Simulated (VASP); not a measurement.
# ZnAu (Pm-3m) in VASP: vibrations by perturbation theory with PBE

Aim: the vibrations by perturbation theory of ZnAu with PBE.

Program: VASP 6.6.1. These are calculated values, not measurements. Logs are shortened: lines on timing, memory, paths and dates and some standing lists are left out, and cuts for length are marked.

**1. The cell of the first run**

Symmetry: Pm-3m, No. 221, cubic system. Conventional cell: a = 3.186 Å, b = 3.186 Å, c = 3.186 Å, α = 90.00°, β = 90.00°, γ = 90.00°. Zn (site symmetry m-3m) has 8 Au at 2.76 Å and 6 Zn at 3.19 Å within 3.6 Å. Within 3.6 Å of Au (site symmetry m-3m) lie 8 Zn at 2.76 Å and 6 Au at 3.19 Å.

**2. Vibrations by perturbation theory, PBE**

INCAR reads:

```
SYSTEM = ZnAu
  PREC = Accurate
  ENCUT = 520
  EDIFF = 1E-8
  ISMEAR = 1
  SIGMA = 0.2
  LREAL = .False.
  LASPH = .True.
  NELM = 100
  ALGO = Normal
  ISIF = 2
  LWAVE = .False.
  LCHARG = .False.
  GGA = PE
  IBRION = 8
  NSW = 1
```

KPOINTS reads:

```
Automatic mesh
0
Gamma
  16 16 16
  0 0 0
```

POSCAR reads:

```
ZnAu
1.0
    3.1861760015      0.0000000000      0.0000000000
    0.0000000000      3.1861760015      0.0000000000
    0.0000000000      0.0000000000      3.1861760015
Zn Au
1 1
Direct
    0.5000000000      0.5000000000      0.5000000000
    0.0000000000      0.0000000000      0.0000000000
```

Potentials or basis: VASP PAW PBE potentials, release 64 (Zn, Au).

Run with:

```console
$ cat potpaw_PBE.64/Zn/POTCAR potpaw_PBE.64/Au/POTCAR > POTCAR
$ mpirun -np 1 vasp_std > vasp.out
```

OUTCAR:

```text
SYSTEM = ZnAu
   PREC = Accurate
   ENCUT = 520
   EDIFF = 1E-8
   ISMEAR = 1
   LREAL = .False.
   LASPH = .True.
   NELM = 100
   ISIF = 2
   GGA = PE
   IBRION = 8
   NSW = 1

 ion  position               nearest neighbor table
   1  0.500  0.500  0.500-   2 2.76   2 2.76   2 2.76   2 2.76   2 2.76   2 2.76   2 2.76   2 2.76

   2  0.000  0.000  0.000-   1 2.76   1 2.76   1 2.76   1 2.76   1 2.76   1 2.76   1 2.76   1 2.76

  LATTYP: Found a simple cubic cell.
 ALAT       =     3.1861760015

  Lattice vectors:

 A1 = (   3.1861760015,   0.0000000000,   0.0000000000)
 A2 = (   0.0000000000,   3.1861760015,   0.0000000000)
 A3 = (   0.0000000000,   0.0000000000,   3.1861760015)

Analysis of symmetry for initial positions (statically):
=====================================================================
 Subroutine PRICEL returns:
 Original cell was already a primitive cell.

 Routine SETGRP: Setting up the symmetry group for a
 simple cubic supercell.

 Subroutine GETGRP returns: Found 48 space group operations
 (whereof 48 operations were pure point group operations)
 out of a pool of 48 trial point group operations.

The static configuration has the point symmetry O_h .

Analysis of symmetry for dynamics (positions and initial velocities):
=====================================================================
 Subroutine PRICEL returns:
 Original cell was already a primitive cell.

 Routine SETGRP: Setting up the symmetry group for a
 simple cubic supercell.

 Subroutine GETGRP returns: Found 48 space group operations
 (whereof 48 operations were pure point group operations)
 out of a pool of 48 trial point group operations.

The dynamic configuration has the point symmetry O_h .

 Subroutine INISYM returns: Found 48 space group operations
 (whereof 48 operations are pure point group operations),
 and found     1 'primitive' translations

----------------------------------------------------------------------------------------

                                     Primitive cell

  volume of cell :      32.3452

  direct lattice vectors                    reciprocal lattice vectors
     3.186176001  0.000000000  0.000000000     0.313855857  0.000000000  0.000000000
     0.000000000  3.186176001  0.000000000     0.000000000  0.313855857  0.000000000
     0.000000000  0.000000000  3.186176001     0.000000000  0.000000000  0.313855857

  length of vectors
     3.186176001  3.186176001  3.186176001     0.313855857  0.313855857  0.313855857

  position of ions in fractional coordinates (direct lattice)
     0.500000000  0.500000000  0.500000000
     0.000000000  0.000000000  0.000000000

  ion indices of the primitive-cell ions
   primitive index   ion index
                 1           1
                 2           2

----------------------------------------------------------------------------------------

 KPOINTS: Automatic mesh

Automatic generation of k-mesh.
 Grid dimensions read from file:
 generate k-points for:   16   16   16

 Generating k-lattice:

  Cartesian coordinates                     Fractional coordinates (reciprocal lattice)
     0.019615991  0.000000000  0.000000000     0.062500000  0.000000000  0.000000000
     0.000000000  0.019615991  0.000000000     0.000000000  0.062500000  0.000000000
     0.000000000  0.000000000  0.019615991     0.000000000  0.000000000  0.062500000

  Length of vectors
     0.019615991  0.019615991  0.019615991

  Shift w.r.t. Gamma in fractional coordinates (k-lattice)
     0.000000000  0.000000000  0.000000000

 Subroutine IBZKPT returns following result:
 ===========================================

 Found    165 irreducible k-points:

 Following reciprocal coordinates:
            Coordinates               Weight
  0.000000  0.000000  0.000000      1.000000
  0.062500  0.000000  0.000000      6.000000
  0.125000  0.000000  0.000000      6.000000
  0.187500  0.000000  0.000000      6.000000
  0.250000  0.000000  0.000000      6.000000
  0.312500  0.000000  0.000000      6.000000
[... 16 lines left out ...]
  0.437500  0.125000  0.000000     24.000000
  0.500000  0.125000  0.000000     12.000000
 [... further k-points ...]
   k-points           NKPTS =    165   k-points in BZ     NKDIM =    165   number of bands    NBANDS=     15
   number of dos      NEDOS =    301   number of ions     NIONS =      2
   total plane-waves  NPLWV =  13824
   dimension x,y,z NGX =    24 NGY =   24 NGZ =   24
   dimension x,y,z NGXF=    48 NGYF=   48 NGZF=   48
   ions per type =               1   1
   NGX,Y,Z   is equivalent  to a cutoff of  12.52, 12.52, 12.52 a.u.
   NGXF,Y,Z  is equivalent  to a cutoff of  25.05, 25.05, 25.05 a.u.
 SYSTEM =  ZnAu
   PREC   = accura    normal or accurate (medium, high low for compatibility)
   ISTART =      0    job   : 0-new  1-cont  2-samecut
   ICHARG =      2    charge: 1-file 2-atom 10-const
   ISPIN  =      1    spin polarized calculation?
   LNONCOLLINEAR =      F non collinear calculations
   LSORBIT =      F    spin-orbit coupling
   LASPH  =      T    aspherical Exc in radial PAW
   ENCUT  =  520.0 eV  38.22 Ry    6.18 a.u.   5.92  5.92  5.92*2*pi/ulx,y,z
   NELM   =    100;   NELMIN=  2; NELMDL= -5     # of ELM steps
   EDIFF  = 0.1E-07   stopping-criterion for ELM
   LREAL  =      F    real-space projection
   EDIFFG = 0.1E-06   stopping-criterion for IOM
   NSW    =      1    number of steps for IOM
   IBRION =      8    ionic relax: 0-MD 1-quasi-New 2-CG
   NFREE  =      0    steps in history (QN), initial steepest desc. (CG)
   ISIF   =      2    stress and relaxation
   ISYM   =      2    0-nonsym 1-usesym 2-fastsym
   POTIM  = 0.5000    time-step for ionic-motion
   TEBEG  =    0.0;   TEEND  =   0.0 temperature during run
   PSTRESS=    0.0 pullay stress
   NELECT =      23.0000    total number of electrons
   NUPDOWN=      -1.0000    fix difference up-down
   EMIN   =  10.00;   EMAX   =-10.00  energy-range for DOS
   EFERMI =   0.00;   METHOD = LEGACY
   ISMEAR =     1;   SIGMA  =   0.20  broadening in eV -4-tet -1-fermi 0-gaus
   EFERMI_NEDOS =   21; number of points for ismear=-14 and -15
   IALGO  =     38    algorithm
   IMIX   =      4    mixing-type and parameters
     AMIX     =   0.40;   BMIX     =  1.00
     AMIX_MAG =   1.60;   BMIX_MAG =  1.00
  volume/ion in A,a.u.               =      16.17       109.14
  Fermi-wavevector in a.u.,A,eV,Ry     =   1.461216  2.761297 29.050500  2.135151
  Thomas-Fermi vector in A             =   2.577574
   LORBIT       =      0    0 simple, 1 ext, 2 COOP (PROOUT), +10 PAW based schemes
   GGA     = PE    functional components
   LHFCALC =     F    Hartree Fock is set to
   AEXX    =    0.0000 exact exchange contribution
   IVDW    =     0    specifies the selected vdW correction
   LEPSILON=     F    determine dielectric tensor
   LRPA    =     F    only Hartree local field effects (RPA)
 non-spin polarized calculation
 Methfessel and Paxton  Order N= 1 SIGMA  =   0.20
  energy-cutoff  :      520.00
  volume of cell :       32.35
 maximum number of plane-waves:       912
 NGX is ok and might be reduce to    24
   NGX = 11   NGY = 11   NGZ = 11

--------------------------------------- Ionic step        1  -------------------------------------------

 number of electron      23.0000040 magnetization

 Free energy of the ion-electron system (eV)
  ---------------------------------------------------
  ext. energy  EPLUGINS =         0.00000000
  ---------------------------------------------------
  free energy    TOTEN  =        -4.75104929 eV

  energy without entropy =       -4.75112537  energy(sigma->0) =       -4.75107465

 E-fermi :   6.6254     XC(G=0): -12.1674

 val. band max:        6.5930083645   @ k =   0.4375   0.3125   0.2500
 cond. band min:       6.6590613286   @ k =   0.4375   0.4375   0.1875
 fundamental gap:      0.0660529641
 Fermi energy:         6.6253618210

 k-point     1 :       0.0000    0.0000    0.0000
  band No.  band energies     occupation
      1      -3.6306      2.00000
      2      -1.3082      2.00000
      3      -1.3082      2.00000
      4      -0.7000      2.00000
      5      -0.7000      2.00000
      6      -0.7000      2.00000
      7       1.3520      2.00000
      8       1.3520      2.00000
      9       2.9607      2.00000
     10       2.9607      2.00000
     11       2.9607      2.00000
     12      11.5904      0.00000
     13      11.5904      0.00000
     14      11.5904      0.00000
[... 401 lines left out ...]
      2      -0.9932      2.00000
      3      -0.8468      2.00000
      4      -0.7531      2.00000
      5      -0.6373      2.00000
      6      -0.0535      2.00000
      7       0.8928      2.00000
      8       1.2224      2.00000
      9       1.9953      2.00000
     10       2.4761      2.00000
     11       2.7919      2.00000
     12       4.3014      2.00000
     13      14.4836      0.00000
     14      14.7762      0.00000
     15      17.4423      0.00000

 [... further k-points ...]
[... 5 lines left out ...]
  --------------------------------------------------------------------------------------
  -------------------------------------------------------------------------------------
  Total        0.0240581      0.0240581      0.0240581     -0.0000000     -0.0000000      0.0000000
  in kB        1.1916862      1.1916862      1.1916862     -0.0000000     -0.0000000      0.0000000
  external PRESSURE =       1.1916862 kB  Pullay stress =       0.0000000 kB

 VOLUME and BASIS-vectors are now :
 -----------------------------------------------------------------------------
  energy-cutoff  :      520.00
  volume of cell :       32.35
      direct lattice vectors                 reciprocal lattice vectors
     3.186176001  0.000000000  0.000000000     0.313855857  0.000000000  0.000000000
     0.000000000  3.186176001  0.000000000     0.000000000  0.313855857  0.000000000
     0.000000000  0.000000000  3.186176001     0.000000000  0.000000000  0.313855857

 POSITION                                       TOTAL-FORCE (eV/Angst)
 -----------------------------------------------------------------------------------
      1.59309      1.59309      1.59309         0.000000      0.000000      0.000000
      0.00000      0.00000      0.00000         0.000000      0.000000      0.000000
 -----------------------------------------------------------------------------------
    total drift:                                0.000000      0.000000     -0.000000

  FREE ENERGIE OF THE ION-ELECTRON SYSTEM (eV)
  ---------------------------------------------------
  free  energy   TOTEN  =        -4.7510492853 eV

  energy  without entropy=       -4.7511253667  energy(sigma->0) =       -4.75107465

[... ionic steps 2 to 3 ...]

--------------------------------------- Ionic step        4  -------------------------------------------

------------------------ aborting loop because EDIFF is reached ----------------------------------------

[... ionic steps 5 to 6 ...]

--------------------------------------- Ionic step        7  -------------------------------------------

 Free energy of the ion-electron system (eV)
  ---------------------------------------------------
  ---------------------------------------------------
  free energy    TOTEN  =        -0.28375646 eV

  energy without entropy =       -0.28375646

------------------------ aborting loop because EDIFF is reached ----------------------------------------

 INTERNAL STRAIN TENSOR  FOR ION    2  DIRECTION 1   (eV/Angst):
 -----------------------------------------------------------------------------
    -0.01910  0.00000  0.00000
     0.00000  0.00575  0.00000
     0.00000  0.00000  0.00575

 INTERNAL STRAIN TENSOR FOR ION    2 for displacements in x,y,z  (eV/Angst):
          X           Y           Z          XY          YZ          ZX
  --------------------------------------------------------------------------------
  x     0.00000     0.00000     0.00000     0.00000     0.00000     0.00000
  y     0.00000     0.00000     0.00000     0.00000     0.00000     0.00000
  z     0.00000     0.00000     0.00000     0.00000     0.00000     0.00000

 SECOND DERIVATIVES (NOT SYMMETRIZED)
 ------------------------------------
               1X          1Y          1Z          2X          2Y          2Z
  1X    -3.104810   -0.000000   -0.000000    3.104810    0.000000    0.000000
  1Y    -0.000000   -3.104810   -0.000000    0.000000    3.104810    0.000000
  1Z    -0.000000   -0.000000   -3.104810    0.000000    0.000000    3.104810
  2X     3.004926    0.000000    0.000000   -3.004926    0.000000   -0.000000
  2Y    -0.000000    3.004926    0.000000    0.000000   -3.004926   -0.000000
  2Z    -0.000000   -0.000000    3.004926    0.000000    0.000000   -3.004926

 Eigenvectors and eigenvalues of the dynamical matrix
 ----------------------------------------------------

   1 f  =    3.915840 THz    24.603950 2PiTHz  130.618369 cm-1    16.194607 meV
             X         Y         Z           dx          dy          dz
      1.593088  1.593088  1.593088    -0.000000    0.869944   -0.000000
      0.000000  0.000000  0.000000    -0.000000   -0.493151    0.000000
[... 21 lines left out ...]
   6 f/i=    0.027466 THz     0.172573 2PiTHz    0.916160 cm-1     0.113589 meV
             X         Y         Z           dx          dy          dz
      1.593088  1.593088  1.593088     0.000000   -0.493151    0.000000
      0.000000  0.000000  0.000000     0.000000   -0.869944    0.000000

--------------------------------------------------------------------------------------------------------

 ELASTIC MODULI CONTR FROM IONIC RELAXATION (kBar)
 Direction    XX          YY          ZZ          XY          YZ          ZX
 --------------------------------------------------------------------------------
 XX           0.0000      0.0000      0.0000      0.0000      0.0000      0.0000
 YY           0.0000      0.0000      0.0000      0.0000      0.0000      0.0000
 ZZ           0.0000      0.0000      0.0000      0.0000      0.0000      0.0000
 XY           0.0000      0.0000      0.0000      0.0000      0.0000      0.0000
 YZ           0.0000      0.0000      0.0000      0.0000      0.0000      0.0000
 ZX           0.0000      0.0000      0.0000      0.0000      0.0000      0.0000
 --------------------------------------------------------------------------------
```

Run time: 3.9 min. Hardware: 1 thread of AMD EPYC 9R45 (Zen 5), shared host; peak memory 0.5 GiB.

What came out:

```yaml
Highest_phonon_frequency_at_Γ: 131 cm⁻¹
```

Phonon frequencies in cm⁻¹ (negative: imaginary):
```
              q point           frequencies
(0.000, 0.000, 0.000)  -1 -1 -1 131 131 131
```

Caveat: spin-orbit coupling is left out, which moves the levels of the heavy elements.
